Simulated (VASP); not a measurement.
# KCaCl3 (Pm-3m) in VASP: single point with PBEsol

Aim: the single point of KCaCl3 with PBEsol.

Everything below comes from runs of VASP 6.6.1. Logs are shortened: lines on timing, memory, paths and dates and some standing lists are left out, and cuts for length are marked.

## Step 1: The cell of the first run

It takes space group Pm-3m (No. 221, cubic). The conventional cell has a = 5.394 Å, b = 5.394 Å, c = 5.394 Å, α = 90.00°, β = 90.00°, γ = 90.00°. K (site symmetry m-3m) has 12 Cl at 3.81 Å and 8 Ca at 4.67 Å within 5.0 Å. Within 3.6 Å of Ca (site symmetry m-3m) lie 6 Cl at 2.70 Å. Within 3.6 Å of Cl (site symmetry 4/mmm) lie 2 Ca at 2.70 Å.

## Step 2: Single point, PBEsol

Input file INCAR:

```
SYSTEM = KCaCl3
ALGO = Normal
EDIFF = 1E-6
ENCUT = 500
GGA = PS
GGA_COMPAT = .False.
ISIF = 2
ISMEAR = 0
LASPH = .True.
LCHARG = .False.
LREAL = .False.
LWAVE = .False.
NBANDS = 28
NELM = 120
PREC = Accurate
SIGMA = 0.01
```

Input file KPOINTS:

```
k-points
0
Gamma
  3 3 3
  0 0 0
```

Input file POSCAR:

```
KCaCl3
1.0
    5.3935230000      0.0000000000      0.0000000000
    0.0000000000      5.3935230000      0.0000000000
    0.0000000000      0.0000000000      5.3935230000
K Ca Cl
1 1 3
Direct
    0.0000000000      0.0000000000      0.0000000000
    0.5000000000      0.5000000000      0.5000000000
    0.0000000000      0.5000000000      0.5000000000
    0.5000000000      0.0000000000      0.5000000000
    0.5000000000      0.5000000000      0.0000000000
```

Potentials or basis: VASP PAW PBE potentials, release 64 (K_sv, Ca_sv, Cl).

On the command line:

```console
cat potpaw_PBE.64/K_sv/POTCAR potpaw_PBE.64/Ca_sv/POTCAR potpaw_PBE.64/Cl/POTCAR > POTCAR
mpirun -np 1 vasp_std > vasp.out
```

OUTCAR:

```text
SYSTEM = KCaCl3
   EDIFF = 1E-6
   ENCUT = 500
   GGA = PS
   ISIF = 2
   ISMEAR = 0
   LASPH = .True.
   LREAL = .False.
   NELM = 120
   PREC = Accurate

 ion  position               nearest neighbor table
   1  0.000  0.000  0.000-
   2  0.500  0.500  0.500-   3 2.70   4 2.70   5 2.70   5 2.70   4 2.70   3 2.70
   3  0.000  0.500  0.500-   2 2.70   2 2.70
   4  0.500  0.000  0.500-   2 2.70   2 2.70
   5  0.500  0.500  0.000-   2 2.70   2 2.70

  LATTYP: Found a simple cubic cell.
 ALAT       =     5.3935230000

  Lattice vectors:

 A1 = (   5.3935230000,   0.0000000000,   0.0000000000)
 A2 = (   0.0000000000,   5.3935230000,   0.0000000000)
 A3 = (   0.0000000000,   0.0000000000,   5.3935230000)

Analysis of symmetry for initial positions (statically):
=====================================================================
 Subroutine PRICEL returns:
 Original cell was already a primitive cell.

 Routine SETGRP: Setting up the symmetry group for a
 simple cubic supercell.

 Subroutine GETGRP returns: Found 48 space group operations
 (whereof 48 operations were pure point group operations)
 out of a pool of 48 trial point group operations.

The static configuration has the point symmetry O_h .

Analysis of symmetry for dynamics (positions and initial velocities):
=====================================================================
 Subroutine PRICEL returns:
 Original cell was already a primitive cell.

 Routine SETGRP: Setting up the symmetry group for a
 simple cubic supercell.

 Subroutine GETGRP returns: Found 48 space group operations
 (whereof 48 operations were pure point group operations)
 out of a pool of 48 trial point group operations.

The dynamic configuration has the point symmetry O_h .

 Subroutine INISYM returns: Found 48 space group operations
 (whereof 48 operations are pure point group operations),
 and found     1 'primitive' translations

----------------------------------------------------------------------------------------

                                     Primitive cell

  volume of cell :     156.8981

  direct lattice vectors                    reciprocal lattice vectors
     5.393523000  0.000000000  0.000000000     0.185407571  0.000000000  0.000000000
     0.000000000  5.393523000  0.000000000     0.000000000  0.185407571  0.000000000
     0.000000000  0.000000000  5.393523000     0.000000000  0.000000000  0.185407571

  length of vectors
     5.393523000  5.393523000  5.393523000     0.185407571  0.185407571  0.185407571

  position of ions in fractional coordinates (direct lattice)
     0.000000000  0.000000000  0.000000000
     0.500000000  0.500000000  0.500000000
     0.000000000  0.500000000  0.500000000
     0.500000000  0.000000000  0.500000000
     0.500000000  0.500000000  0.000000000

  ion indices of the primitive-cell ions
   primitive index   ion index
                 1           1
                 2           2
                 3           3
                 4           4
                 5           5

----------------------------------------------------------------------------------------

 KPOINTS: k-points

Automatic generation of k-mesh.
 Grid dimensions read from file:
 generate k-points for:    3    3    3

 Generating k-lattice:

  Cartesian coordinates                     Fractional coordinates (reciprocal lattice)
     0.061802524  0.000000000  0.000000000     0.333333333  0.000000000  0.000000000
     0.000000000  0.061802524  0.000000000     0.000000000  0.333333333  0.000000000
     0.000000000  0.000000000  0.061802524     0.000000000  0.000000000  0.333333333

  Length of vectors
     0.061802524  0.061802524  0.061802524

  Shift w.r.t. Gamma in fractional coordinates (k-lattice)
     0.000000000  0.000000000  0.000000000

 Subroutine IBZKPT returns following result:
 ===========================================

 Found      4 irreducible k-points:

 Following reciprocal coordinates:
            Coordinates               Weight
  0.000000  0.000000  0.000000      1.000000
  0.333333  0.000000  0.000000      6.000000
  0.333333  0.333333  0.000000     12.000000
  0.333333  0.333333  0.333333      8.000000
   k-points           NKPTS =      4   k-points in BZ     NKDIM =      4   number of bands    NBANDS=     28
   number of dos      NEDOS =    301   number of ions     NIONS =      5
   total plane-waves  NPLWV =  64000
   dimension x,y,z NGX =    40 NGY =   40 NGZ =   40
   dimension x,y,z NGXF=    80 NGYF=   80 NGZF=   80
   ions per type =               1   1   3
   NGX,Y,Z   is equivalent  to a cutoff of  12.33, 12.33, 12.33 a.u.
   NGXF,Y,Z  is equivalent  to a cutoff of  24.66, 24.66, 24.66 a.u.
 SYSTEM =  KCaCl3
   PREC   = accura    normal or accurate (medium, high low for compatibility)
   ISTART =      0    job   : 0-new  1-cont  2-samecut
   ICHARG =      2    charge: 1-file 2-atom 10-const
   ISPIN  =      1    spin polarized calculation?
   LNONCOLLINEAR =      F non collinear calculations
   LSORBIT =      F    spin-orbit coupling
   LASPH  =      T    aspherical Exc in radial PAW
   ENCUT  =  500.0 eV  36.75 Ry    6.06 a.u.   9.83  9.83  9.83*2*pi/ulx,y,z
   NELM   =    120;   NELMIN=  2; NELMDL= -5     # of ELM steps
   EDIFF  = 0.1E-05   stopping-criterion for ELM
   LREAL  =      F    real-space projection
   EDIFFG = 0.1E-04   stopping-criterion for IOM
   NSW    =      0    number of steps for IOM
   IBRION =     -1    ionic relax: 0-MD 1-quasi-New 2-CG
   NFREE  =      0    steps in history (QN), initial steepest desc. (CG)
   ISIF   =      2    stress and relaxation
   ISYM   =      2    0-nonsym 1-usesym 2-fastsym
   POTIM  = 0.5000    time-step for ionic-motion
   TEBEG  =    0.0;   TEEND  =   0.0 temperature during run
   PSTRESS=    0.0 pullay stress
   NELECT =      40.0000    total number of electrons
   NUPDOWN=      -1.0000    fix difference up-down
   EMIN   =  10.00;   EMAX   =-10.00  energy-range for DOS
   EFERMI =   0.00;   METHOD = LEGACY
   ISMEAR =     0;   SIGMA  =   0.01  broadening in eV -4-tet -1-fermi 0-gaus
   EFERMI_NEDOS =   21; number of points for ismear=-14 and -15
   IALGO  =     38    algorithm
   IMIX   =      4    mixing-type and parameters
     AMIX     =   0.40;   BMIX     =  1.00
     AMIX_MAG =   1.60;   BMIX_MAG =  1.00
  volume/ion in A,a.u.               =      31.38       211.76
  Fermi-wavevector in a.u.,A,eV,Ry     =   1.038060  1.961648 14.661199  1.077568
  Thomas-Fermi vector in A             =   2.172526
   LORBIT       =      0    0 simple, 1 ext, 2 COOP (PROOUT), +10 PAW based schemes
   GGA     = PS    functional components
   LHFCALC =     F    Hartree Fock is set to
   AEXX    =    0.0000 exact exchange contribution
   IVDW    =     0    specifies the selected vdW correction
   LEPSILON=     F    determine dielectric tensor
   LRPA    =     F    only Hartree local field effects (RPA)
 non-spin polarized calculation
 Gauss-broadening in eV      SIGMA  =   0.01
  energy-cutoff  :      500.00
  volume of cell :      156.90
 maximum number of plane-waves:      3998
 NGX is ok and might be reduce to    40
   NGX = 19   NGY = 19   NGZ = 19

 number of electron      40.0000009 magnetization

 Free energy of the ion-electron system (eV)
  ---------------------------------------------------
  ext. energy  EPLUGINS =         0.00000000
  ---------------------------------------------------
  free energy    TOTEN  =       -20.20161366 eV

  energy without entropy =      -20.20161366  energy(sigma->0) =      -20.20161366

 E-fermi :  -1.2394     XC(G=0):  -7.7103

 val. band max:       -1.3183419302   @ k =   0.3333   0.3333   0.3333
 cond. band min:       3.4657850667   @ k =   0.0000   0.0000   0.0000
 fundamental gap:      4.7841269969
 Fermi energy:        -1.2393508912

 k-point     1 :       0.0000    0.0000    0.0000
  band No.  band energies     occupation
      1     -39.1039      2.00000
      2     -29.3916      2.00000
      3     -20.2457      2.00000
      4     -20.2457      2.00000
      5     -20.2457      2.00000
      6     -14.0227      2.00000
[... 20 lines left out ...]
     27       5.9184      0.00000
     28       5.9184      0.00000

 k-point     2 :       0.3333    0.0000    0.0000
  band No.  band energies     occupation
      1     -39.1037      2.00000
      2     -29.3915      2.00000
      3     -20.2745      2.00000
      4     -20.2454      2.00000
      5     -20.2454      2.00000
      6     -13.9479      2.00000
[... 20 lines left out ...]
     27       6.3895      0.00000
     28       6.5933      0.00000

 k-point     3 :       0.3333    0.3333    0.0000
  band No.  band energies     occupation
      1     -39.1036      2.00000
      2     -29.3914      2.00000
      3     -20.2742      2.00000
      4     -20.2741      2.00000
      5     -20.2451      2.00000
      6     -13.8471      2.00000
[... 20 lines left out ...]
     27       6.9005      0.00000
     28       7.3540      0.00000

 k-point     4 :       0.3333    0.3333    0.3333
  band No.  band energies     occupation
      1     -39.1034      2.00000
      2     -29.3913      2.00000
      3     -20.2739      2.00000
      4     -20.2737      2.00000
      5     -20.2737      2.00000
      6     -13.7290      2.00000
[... 20 lines left out ...]
     27       6.7936      0.00000
     28       7.4413      0.00000

------------------------ aborting loop because EDIFF is reached ----------------------------------------

  FORCE on cell =-STRESS in cart. coord.  units (eV):
  Direction    XX          YY          ZZ          XY          YZ          ZX
  --------------------------------------------------------------------------------------
  -------------------------------------------------------------------------------------
  Total       -1.1003776     -1.1003776     -1.1003776     -0.0000000      0.0000000     -0.0000000
  in kB      -11.2365952    -11.2365952    -11.2365952     -0.0000000      0.0000000     -0.0000000
  external PRESSURE =     -11.2365952 kB  Pullay stress =       0.0000000 kB

 VOLUME and BASIS-vectors are now :
 -----------------------------------------------------------------------------
  energy-cutoff  :      500.00
  volume of cell :      156.90
      direct lattice vectors                 reciprocal lattice vectors
     5.393523000  0.000000000  0.000000000     0.185407571  0.000000000  0.000000000
     0.000000000  5.393523000  0.000000000     0.000000000  0.185407571  0.000000000
     0.000000000  0.000000000  5.393523000     0.000000000  0.000000000  0.185407571

 POSITION                                       TOTAL-FORCE (eV/Angst)
 -----------------------------------------------------------------------------------
      0.00000      0.00000      0.00000         0.000000      0.000000      0.000000
      2.69676      2.69676      2.69676         0.000000      0.000000      0.000000
      0.00000      2.69676      2.69676         0.000000      0.000000      0.000000
      2.69676      0.00000      2.69676         0.000000      0.000000      0.000000
      2.69676      2.69676      0.00000         0.000000      0.000000      0.000000
 -----------------------------------------------------------------------------------
    total drift:                                0.000000      0.000000     -0.000000

  FREE ENERGIE OF THE ION-ELECTRON SYSTEM (eV)
  ---------------------------------------------------
  free  energy   TOTEN  =       -20.2016136583 eV

  energy  without entropy=      -20.2016136583  energy(sigma->0) =      -20.20161366
```

It took 40 s on 1 thread of Intel Xeon 8259CL, shared host; peak memory 0.24 GiB.

What came out:

| Quantity | Value |
| --- | --- |
| Free energy | -20.2016 eV |
| Pressure | -1.1 GPa |
| Band gap on the k mesh | 4.78 eV (least direct gap 4.93 eV) |

Levels at points of the mesh, in eV from the valence-band top:
```
           k point  band 16  band 17  band 18  band 19  band 20  band 21  band 22  band 23  band 24  band 25
(0.00, 0.00, 0.00)    -0.38    -0.38    -0.14    -0.14    -0.14     4.78     5.70     5.70     5.70     7.07
```

Caveat: the PAW data sets were made with another functional, which shifts forces and pressure a little; an odd mesh through Γ misses points on the zone boundary, where band edges can lie.
